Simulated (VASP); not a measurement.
**GW on GaN**

Wanted: how far GW moves the Kohn-Sham levels of GaN. The cell is of the wurtzite type, one of the forms listed for this formula. The start is a cell from a database of measured crystal structures.

Calculated with VASP 6.6.1; PBE; plane waves and PAW (Ga_d_GW, N_GW), in the first sound run; inputs show where later runs differ.

The database entry behind the starting cell has ideal inner coordinates that were not refined, so it need not match the best structure at ambient conditions.

## (1) Starting point

The structure is hexagonal, space group P6_3mc (No. 186). Conventional cell: a = 3.190 Å, b = 3.190 Å, c = 5.189 Å, α = 90.00°, β = 90.00°, γ = 120.00°. Nearest to Ga lie 4 N at 1.95 Å. Nearest to N lie 4 Ga at 1.95 Å. Farther neighbours and most contacts between anions are not listed.

As a file:

```
Ga N
1.0
     3.19000    0.00000    0.00000
    -1.59500    2.76262    0.00000
     0.00000    0.00000    5.18900
Ga N
2 2
Direct
  0.66667 0.33333 0.00000
  0.33333 0.66667 0.50000
  0.66667 0.33333 0.37500
  0.33333 0.66667 0.87500
```

## (2) Ground state, k-mesh 3×3×2

The orbitals come from a self-consistent PBE run with a tight EDIFF and a narrow smearing. KPOINTS_OPT adds the bands along a path, which shows whether the mesh holds the band edges.

INCAR

```
SYSTEM = GaN
PREC = Accurate
ENCUT = 450
EDIFF = 1E-08
NELM = 100
ISMEAR = 0
SIGMA = 0.01
LREAL = .FALSE.
ALGO = Normal
GGA = PE
NBANDS = 24
LORBIT = 11
LWAVE = .TRUE.
LCHARG = .FALSE.
KPAR = 2
```

POSCAR

```
GaN
1.0
    3.1900000000      0.0000000000      0.0000000000
   -1.5950000000      2.7626210381      0.0000000000
    0.0000000000      0.0000000000      5.1890000000
Ga N
2 2
Direct
    0.6666666667      0.3333333333      0.0000000000
    0.3333333333      0.6666666667      0.5000000000
    0.6666666667      0.3333333333      0.3750000000
    0.3333333333      0.6666666667      0.8750000000
```

KPOINTS

```
Automatic mesh
0
Gamma
3 3 2
0 0 0
```

KPOINTS_OPT

```
Line mode
12
Line-mode
Reciprocal
  0.00000000   0.00000000   0.00000000 GAMMA
  0.50000000   0.00000000   0.00000000 M

  0.50000000   0.00000000   0.00000000 M
  0.33333333   0.33333333   0.00000000 K

  0.33333333   0.33333333   0.00000000 K
  0.00000000   0.00000000   0.00000000 GAMMA

  0.00000000   0.00000000   0.00000000 GAMMA
  0.00000000   0.00000000   0.50000000 A

  0.00000000   0.00000000   0.50000000 A
  0.50000000   0.00000000   0.50000000 L

  0.50000000   0.00000000   0.50000000 L
  0.33333333   0.33333333   0.50000000 H

  0.33333333   0.33333333   0.50000000 H
  0.00000000   0.00000000   0.50000000 A

  0.50000000   0.00000000   0.50000000 L
  0.50000000   0.00000000   0.00000000 M

  0.33333333   0.33333333   0.00000000 K
  0.33333333   0.33333333   0.50000000 H
```

Potentials, in the order of the species: Ga_d_GW and N_GW (PBE family, release 64).

Launch:

```sh
$ mpirun -np 8 vasp_std
```

The program printed:

```text
[banner, memory and clock lines left out]
running    8 mpi-ranks, on    1 nodes
 distrk:  each k-point on    4 cores,    2 groups
 distr:  one band on    1 cores,    4 groups

 POSCAR found type information on POSCAR GaN
 POSCAR found :  2 types and       4 ions
|                                                                             |
|           W    W    AA    RRRRR   N    N  II  N    N   GGGG   !!!           |
|           W    W   A  A   R    R  NN   N  II  NN   N  G    G  !!!           |
|           W    W  A    A  R    R  N N  N  II  N N  N  G       !!!           |
|           W WW W  AAAAAA  RRRRR   N  N N  II  N  N N  G  GGG   !            |
|           WW  WW  A    A  R   R   N   NN  II  N   NN  G    G                |
|           W    W  A    A  R    R  N    N  II  N    N   GGGG   !!!           |
|                                                                             |
|     For optimal performance we recommend to set                             |
|       NCORE = 2 up to number-of-cores-per-socket                            |
|     NCORE specifies how many cores store one orbital (NPAR=cpu/NCORE).      |
|     This setting can greatly improve the performance of VASP for DFT.       |
|     The default, NCORE=1 might be grossly inefficient on modern             |
|     multi-core architectures or massively parallel machines. Do your        |
|     Unfortunately you need to use the default for GW and RPA                |
|     calculations (for HF NCORE is supported but not extensively tested      |
|     yet).                                                                   |
|                                                                             |

 LDA part: xc-table for (Slater+PW92), standard interpolation
 POSCAR, INCAR and KPOINTS ok, starting setup
 FFT: planning ... GRIDC
 FFT: planning ... GRID_SOFT
 FFT: planning ... GRID
 WAVECAR not read
 entering main loop
       N       E                     dE             d eps       ncg     rms          rms(c)
DAV:   1     0.390289302875E+03    0.39029E+03   -0.18497E+04   288   0.230E+03
DAV:   2     0.238367215989E+02   -0.36645E+03   -0.35499E+03   320   0.531E+02
DAV:   3    -0.262397457504E+02   -0.50076E+02   -0.49527E+02   360   0.230E+02
DAV:   4    -0.281115759650E+02   -0.18718E+01   -0.18672E+01   352   0.530E+01
DAV:   5    -0.281766346174E+02   -0.65059E-01   -0.65038E-01   416   0.884E+00    0.158E+01
DAV:   6    -0.239143790490E+02    0.42623E+01   -0.13150E+01   520   0.616E+01    0.727E+00
DAV:   7    -0.239909236063E+02   -0.76545E-01   -0.13796E+00   344   0.117E+01    0.449E+00
DAV:   8    -0.239897506743E+02    0.11729E-02   -0.16593E-01   448   0.776E+00    0.755E-01
DAV:   9    -0.239784265386E+02    0.11324E-01   -0.62840E-02   432   0.615E+00    0.148E-01
DAV:  10    -0.239787175639E+02   -0.29103E-03   -0.47294E-03   456   0.886E-01    0.936E-02
DAV:  11    -0.239788660711E+02   -0.14851E-03   -0.10628E-03   472   0.537E-01    0.426E-02
DAV:  12    -0.239788487630E+02    0.17308E-04   -0.16339E-04   448   0.157E-01    0.381E-03
DAV:  13    -0.239788506689E+02   -0.19059E-05   -0.73771E-06   432   0.407E-02    0.403E-03
DAV:  14    -0.239788504934E+02    0.17546E-06   -0.21360E-06   416   0.324E-02    0.828E-04
DAV:  15    -0.239788505383E+02   -0.44847E-07   -0.26021E-07   488   0.838E-03    0.681E-04
DAV:  16    -0.239788505264E+02    0.11874E-07   -0.34756E-08   312   0.208E-03    0.596E-05
DAV:  17    -0.239788505223E+02    0.41273E-08   -0.91102E-09   232   0.879E-04
   1 F= -.23978851E+02 E0= -.23978851E+02  d E =-.219893E-38
 Start KPOINTS_OPT (optional k-point list driver)
k-point batch [1-6\108]
       N       E                     dE             ncg
DAV:   1     0.142637317000E+04    0.45929E+02      296
DAV:   2    -0.671667161212E+03   -0.20980E+04      328
DAV:   3    -0.965402374248E+03   -0.29374E+03      352
DAV:   4    -0.977056136170E+03   -0.11654E+02      384
DAV:   5    -0.977431900772E+03   -0.37576E+00      376
DAV:   6    -0.977450741640E+03   -0.18841E-01      432
DAV:   7    -0.977451128328E+03   -0.38669E-03      400
DAV:   8    -0.977451144280E+03   -0.15952E-04      456
DAV:   9    -0.977451144618E+03   -0.33791E-06      408
DAV:  10    -0.977451144630E+03   -0.11775E-07      312
DAV:  11    -0.977451144632E+03   -0.21245E-08      264
[...]
k-point batch [103-108\108]
       N       E                     dE             ncg
DAV:   1     0.131805198744E+04   -0.72025E+04      288
DAV:   2    -0.802555984367E+03   -0.21206E+04      320
DAV:   3    -0.106983546986E+04   -0.26728E+03      384
DAV:   4    -0.107925046961E+04   -0.94150E+01      352
DAV:   5    -0.107956293804E+04   -0.31247E+00      392
DAV:   6    -0.107958213714E+04   -0.19199E-01      384
DAV:   7    -0.107958233587E+04   -0.19873E-03      400
DAV:   8    -0.107958234701E+04   -0.11144E-04      400
DAV:   9    -0.107958234711E+04   -0.10352E-06      384
DAV:  10    -0.107958234712E+04   -0.15000E-08      224
 writing wavefunctions
```

Elapsed: 20 s, on 8 MPI ranks of AMD EPYC 7R43, shared host; peak memory 0.77 GiB.

The logs omit lines about the potential files and the build; timing stands in the text.

From OUTCAR (step 2):

```text
ion  position               nearest neighbor table
   1  0.667  0.333  0.000-   3 1.95   4 1.95   4 1.95   4 1.95
   2  0.333  0.667  0.500-   4 1.95   3 1.95   3 1.95   3 1.95
   3  0.667  0.333  0.375-   1 1.95   2 1.95   2 1.95   2 1.95
   4  0.333  0.667  0.875-   2 1.95   1 1.95   1 1.95   1 1.95

  LATTYP: Found a hexagonal cell.
 ALAT       =     3.1900000000
 C/A-ratio  =     1.6266457680

 Subroutine GETGRP returns: Found 12 space group operations
 (whereof  6 operations were pure point group operations)

The static configuration has the point symmetry C_3v.
 The point group associated with its full space group is C_6v.

 Found      6 irreducible k-points:

   k-points           NKPTS =      6   k-points in BZ     NKDIM =      6   number of bands    NBANDS=     24

   dimension x,y,z NGX =    24 NGY =   24 NGZ =   36
   dimension x,y,z NGXF=    48 NGYF=   48 NGZF=   72

   ENCUT  =  450.0 eV  33.07 Ry    5.75 a.u.   5.52  5.52  8.98*2*pi/ulx,y,z

   NELECT =      36.0000    total number of electrons

 k-points in reciprocal lattice and weights: Automatic mesh
   0.00000000  0.00000000  0.00000000       0.056
   0.33333333 -0.00000000  0.00000000       0.333
   0.33333333  0.33333333  0.00000000       0.111
   0.00000000  0.00000000  0.50000000       0.056
   0.33333333 -0.00000000  0.50000000       0.333
   0.33333333  0.33333333  0.50000000       0.111

 average (electrostatic) potential at core
       1 -63.7151       2 -63.7151       3 -61.2249       4 -61.2249

 E-fermi :   5.3079

 k-point     1 :       0.0000    0.0000    0.0000
  band No.  band energies     occupation
    ...
     14       4.1673      2.00000
     15       4.1673      2.00000
     16       5.1448      2.00000
     17       5.2176      2.00000
     18       5.2176      2.00000
     19       7.0777      0.00000
     20       9.3945      0.00000
     21      14.3845      0.00000
     22      14.9963      0.00000
     23      14.9963      0.00000
    ...

 k-point     2 :       0.3333   -0.0000    0.0000
  band No.  band energies     occupation
    ...
     14       0.2941      2.00000
     15       1.2919      2.00000
     16       2.8189      2.00000
     17       3.9053      2.00000
     18       4.4762      2.00000
     19      10.0322      0.00000
     20      10.8717      0.00000
     21      11.8662      0.00000
     22      13.6007      0.00000
     23      15.4786      0.00000
    ...

 k-point     3 :       0.3333    0.3333    0.0000
  band No.  band energies     occupation
    ...
     14      -0.1564      2.00000
     15      -0.0905      2.00000
     16       2.1818      2.00000
     17       2.1818      2.00000
     18       2.5046      2.00000
     19      10.2712      0.00000
     20      12.9742      0.00000
     21      12.9742      0.00000
     22      13.5963      0.00000
     23      15.0159      0.00000
    ...

  Total        1.1313782      1.1313782      0.9810952      0.0000000      0.0000000      0.0000000
  in kB       39.6390018     39.6390018     34.3736836      0.0000000      0.0000000      0.0000000
  external PRESSURE =      37.8838957 kB  Pullay stress =       0.0000000 kB

  energy-cutoff  :      450.00
  volume of cell :       45.73
      direct lattice vectors                 reciprocal lattice vectors
     3.190000000  0.000000000  0.000000000     0.313479624  0.180987545  0.000000000
    -1.595000000  2.762621038  0.000000000     0.000000000  0.361975090  0.000000000
     0.000000000  0.000000000  5.189000000     0.000000000  0.000000000  0.192715359

 POSITION                                       TOTAL-FORCE (eV/Angst)
 -----------------------------------------------------------------------------------
      1.59500      0.92087      0.00000        -0.000000     -0.000000     -0.100725
     -0.00000      1.84175      2.59450         0.000000      0.000000     -0.100725
      1.59500      0.92087      1.94588        -0.000000     -0.000000      0.100725
     -0.00000      1.84175      4.54038        -0.000000      0.000000      0.100725
 -----------------------------------------------------------------------------------
    total drift:                                0.000000     -0.000000      0.000287

  FREE ENERGIE OF THE ION-ELECTRON SYSTEM (eV)
  ---------------------------------------------------
  free  energy   TOTEN  =       -23.9788505223 eV

  energy  without entropy=      -23.9788505223  energy(sigma->0) =      -23.97885052

 total charge
# of ion       s       p       d       tot
------------------------------------------
    1        0.769   0.901  10.131  11.800
    2        0.769   0.901  10.131  11.800
    3        1.187   2.476   0.000   3.663
    4        1.187   2.476   0.000   3.663
--------------------------------------------------
tot          3.911   6.755  20.262  30.927

[... 3 further parts left out ...]
```

Numbers from this step:

```
free energy (TOTEN)               : -23.98 eV
Fermi energy                      : 5.308 eV
pressure                          : 3.788 GPa
least gap on mesh and path        : 1.860 eV
least direct gap on mesh and path : 1.860 eV
```

The highest empty bands on the path are converged less tightly, to about 0.1 eV. Electronic bands along the path, in eV, zero at the valence-band top; v1 is the highest filled band, c1 the lowest empty one:

```tsv
point	v4	v3	v2	v1	c1	c2	c3	c4
Γ	-1.05	-0.07	0.00	0.00	1.86	4.18	9.17	9.78
0.55 of the way	-3.19	-2.12	-0.89	-0.56	4.44	5.82	7.12	8.41
M	-4.26	-2.76	-2.26	-0.99	4.98	5.49	5.99	8.56
0.45 of the way	-4.23	-3.51	-2.39	-1.76	5.58	6.33	6.42	8.43
K	-5.31	-3.04	-3.04	-2.71	5.05	7.76	7.76	8.38
0.55 of the way	-3.36	-2.16	-0.84	-0.79	4.57	6.59	7.45	7.67
Γ	-1.05	-0.07	0.00	0.00	1.86	4.18	9.17	9.78
0.45 of the way	-0.93	-0.93	-0.14	-0.14	2.92	4.27	8.83	9.62
A	-0.54	-0.54	-0.54	-0.54	4.19	4.19	8.42	8.42
0.45 of the way	-2.04	-2.04	-1.20	-1.20	5.22	5.22	7.55	7.55
L	-1.95	-1.95	-1.93	-1.93	4.32	4.32	7.70	7.70
0.45 of the way	-3.07	-3.07	-1.64	-1.64	5.16	5.16	8.02	8.02
H	-4.21	-4.21	-1.51	-1.51	6.35	6.35	7.26	7.26
0.45 of the way	-2.31	-2.31	-1.88	-1.88	5.63	5.63	7.68	7.68
A	-0.54	-0.54	-0.54	-0.54	4.19	4.19	8.42	8.42
jump to L	-1.95	-1.95	-1.93	-1.93	4.32	4.32	7.70	7.70
0.45 of the way	-3.20	-2.49	-1.68	-1.34	4.16	5.00	7.61	7.70
M	-4.26	-2.76	-2.26	-0.99	4.98	5.49	5.99	8.56
jump to K	-5.31	-3.04	-3.04	-2.71	5.05	7.76	7.76	8.38
0.45 of the way	-5.06	-3.14	-2.34	-2.34	5.69	7.23	7.23	8.20
H	-4.21	-4.21	-1.51	-1.51	6.35	6.35	7.26	7.26
```

Of the projections kept (Ga, N), the largest for each band there; the rest of the weight can lie on other orbitals:

```tsv
point	v4	v3	v2	v1	c1	c2	c3	c4
Γ	N 0.72	N 0.78	N 0.79	N 0.79	N 0.59	Ga 0.71	N 0.82	Ga 1.00
M	N 0.54	N 0.65	N 0.63	N 0.73	Ga 0.88	Ga 0.58	Ga 0.52	N 0.65
K	N 0.54	N 0.60	N 0.60	N 0.63	Ga 0.88	N 0.56	N 0.56	N 0.73
Γ	N 0.72	N 0.78	N 0.79	N 0.79	N 0.59	Ga 0.71	N 0.82	Ga 1.00
A	N 0.74	N 0.74	N 0.74	N 0.74	N 0.54	N 0.54	Ga 0.62	Ga 0.62
L	N 0.68	N 0.68	N 0.68	N 0.68	Ga 0.73	Ga 0.73	Ga 0.76	Ga 0.76
```

The electronic bands as a text plot (rows in eV, shown from -7.1 to 7.3 only):

```
    7.0 |    +     +   + +                     +           +   ++
    6.4 |     ++  +     + +                   +++           +  ++
    5.8 |   +++++++     +  +                     ++++         +
    5.2 |  +  ++++ +++++ +  +        +++    ++       +    ++++
    4.6 |++  +            +  +  +++++   ++++          ++ + +
    4.0 |   +              +  ++  +                     +++
    3.4 |                   +    +
    2.8 | ++                    +
    2.2 |+                   + +
    1.6 |                     +
    1.0 |
    0.4 |
   -0.2 |****              ********
   -0.8 |** ******       **  *********                ***  **
   -1.4 |***  *   *     ** ***  *     **    ******  **   **     *
   -2.0 |  *** *** *   *  * *    *   *******      ****   * **  *
   -2.6 |   * ********** * **               *     *      ******
   -3.2 |    *    * *** * **      *          *   *        *   **
   -3.8 |   *      *   * **        ***        * *     ***  *    *
   -4.4 |    *******   ***        *   *        *    **      *   *
   -5.0 |     *********                *           *         ***
   -5.6 |           *****        *      *        **        ****
   -6.2 |   ********     **     *        *   ****        ** *  **
   -6.8 |***               *****          ***            ***
         Γ      M    K        Γ   A       L    H       A|L M|K  H
```

The cell has a gap of 1.86 eV on mesh and path and a pressure of +3.8 GPa, which holds the misfit of the given cell and coordinates with this functional, and any error of cutoff, mesh and data sets. Spin-orbit coupling is left out, which can shift or reorder these edges. Forces of up to 0.10 eV/Å remain in these settings.

## (3) Empty bands, k-mesh 3×3×2

The next step needs empty bands that the ground-state run didn't converge, so the Hamiltonian is diagonalised exactly for NBANDS bands, in a single step. LOPTICS writes the k-derivatives of the orbitals (WAVEDER), which give the long-wavelength limit of the screening.

INCAR

```
SYSTEM = GaN
PREC = Accurate
ENCUT = 450
ISMEAR = 0
SIGMA = 0.01
LREAL = .FALSE.
GGA = PE
NBANDS = 104
ALGO = Exact
NELM = 1
LWAVE = .TRUE.
LCHARG = .FALSE.
LOPTICS = .TRUE.
NEDOS = 1000
CSHIFT = 0.1
```

POSCAR is that of step 2.

KPOINTS is that of step 2.

Launch:

```sh
$ mpirun -np 8 vasp_std
```

The program printed:

```text
[banner, memory and clock lines left out]
running    8 mpi-ranks, on    1 nodes
 distrk:  each k-point on    8 cores,    1 groups
 distr:  one band on    1 cores,    8 groups

 POSCAR found type information on POSCAR GaN
 POSCAR found :  2 types and       4 ions
 [... a notice as in an earlier step ...]

 LDA part: xc-table for (Slater+PW92), standard interpolation
 found WAVECAR, reading the header
  number of bands has changed, file:    24 present:   104
  trying to continue reading WAVECAR, but it might fail
 POSCAR, INCAR and KPOINTS ok, starting setup
 FFT: planning ... GRIDC
 FFT: planning ... GRID_SOFT
 FFT: planning ... GRID
 reading WAVECAR
 random initialization beyond band           24
 the WAVECAR file was read successfully
 initial charge from wavefunction
 entering main loop
       N       E                     dE             d eps       ncg     rms          rms(c)
DIA:   1    -0.239788505239E+02   -0.23979E+02    0.00000E+00     0   0.000E+00
   1 F= -.23978851E+02 E0= -.23978851E+02  d E =-.399735E-12
 writing wavefunctions
 optical routines
 imaginary and real dielectric function
 recalculating local potential from charge density
 direction            1
 direction            2
 direction            3
```

Elapsed: 6.8 s, on 8 MPI ranks; peak memory 0.88 GiB; 47 s of CPU time.

From OUTCAR (step 3):

```text
 Found      6 irreducible k-points:

   k-points           NKPTS =      6   k-points in BZ     NKDIM =      6   number of bands    NBANDS=    104

   NELECT =      36.0000    total number of electrons

 E-fermi :   5.2636

 k-point     1 :       0.0000    0.0000    0.0000
  band No.  band energies     occupation
    ...
     14       4.1673      2.00000
     15       4.1673      2.00000
     16       5.1448      2.00000
     17       5.2176      2.00000
     18       5.2176      2.00000
     19       7.0777      0.00000
     20       9.3945      0.00000
     21      14.3846      0.00000
     22      14.9963      0.00000
     23      14.9963      0.00000
    ...

 k-point     2 :       0.3333   -0.0000    0.0000
  band No.  band energies     occupation
    ...
     14       0.2941      2.00000
     15       1.2920      2.00000
     16       2.8190      2.00000
     17       3.9053      2.00000
     18       4.4763      2.00000
     19      10.0322      0.00000
     20      10.8717      0.00000
     21      11.8662      0.00000
     22      13.6007      0.00000
     23      15.4786      0.00000
    ...

  Total        1.1329199      1.1329199      0.9826184      0.0000000     -0.0000000      0.0000000
  in kB       39.6930192     39.6930192     34.4270493      0.0000000     -0.0000000      0.0000000
  external PRESSURE =      37.9376959 kB  Pullay stress =       0.0000000 kB

 POSITION                                       TOTAL-FORCE (eV/Angst)
 -----------------------------------------------------------------------------------
      1.59500      0.92087      0.00000         0.000000     -0.000000     -0.100720
     -0.00000      1.84175      2.59450        -0.000000      0.000000     -0.100720
      1.59500      0.92087      1.94588         0.000000      0.000000      0.100720
     -0.00000      1.84175      4.54038         0.000000      0.000000      0.100720
 -----------------------------------------------------------------------------------
    total drift:                                0.000000     -0.000000      0.000274

  FREE ENERGIE OF THE ION-ELECTRON SYSTEM (eV)
  ---------------------------------------------------
  free  energy   TOTEN  =       -23.9788505239 eV

  energy  without entropy=      -23.9788505239  energy(sigma->0) =      -23.97885052

 plasma frequency squared (from intraband transitions) (eV^2)
  --------------------------------------------------------------------------------------
       0.000      -0.000       0.000
       0.000       0.000       0.000
       0.000       0.000       0.000

[... 9 parts as in an earlier step ...]

[... 4 further parts left out ...]
```

The gap is read on the k-mesh alone, so it is an upper bound where the band edges lie off the mesh.

A gap read on the k-mesh alone can miss the band edges.

This step gave:

```
gap on the k-mesh              : 1.860 eV
least direct gap on the k-mesh : 1.860 eV
```

WAVECAR now holds 104 bands for 36 electrons. Its independent-particle dielectric tensor has xx, yy, zz = 12.1, 12.1, 10.0 on this mesh, which isn't tested for convergence in mesh or bands and lacks local fields.

(Continued in part 2 of 3.)

[Lines on the potential files, build, host, timing and source positions are cut from VASP's logs without a mark.]

[Logs are printed without paths, hosts, clocks, repeated set-up lines and the standing remarks that a program may print on its own settings, such as how far it seeks lower states.]

[Hosts, paths, dates, database ids (printed as entryN), source tags and the programs' standing remarks are cut or masked in the printed files.]

[Pressures printed for these runs are not shown converged in the cutoff: they can be off by several GPa and have the wrong sign.]

[In band tables of VASP the shares of atoms and orbitals are scaled to a sum of 1 inside the atoms' spheres.]
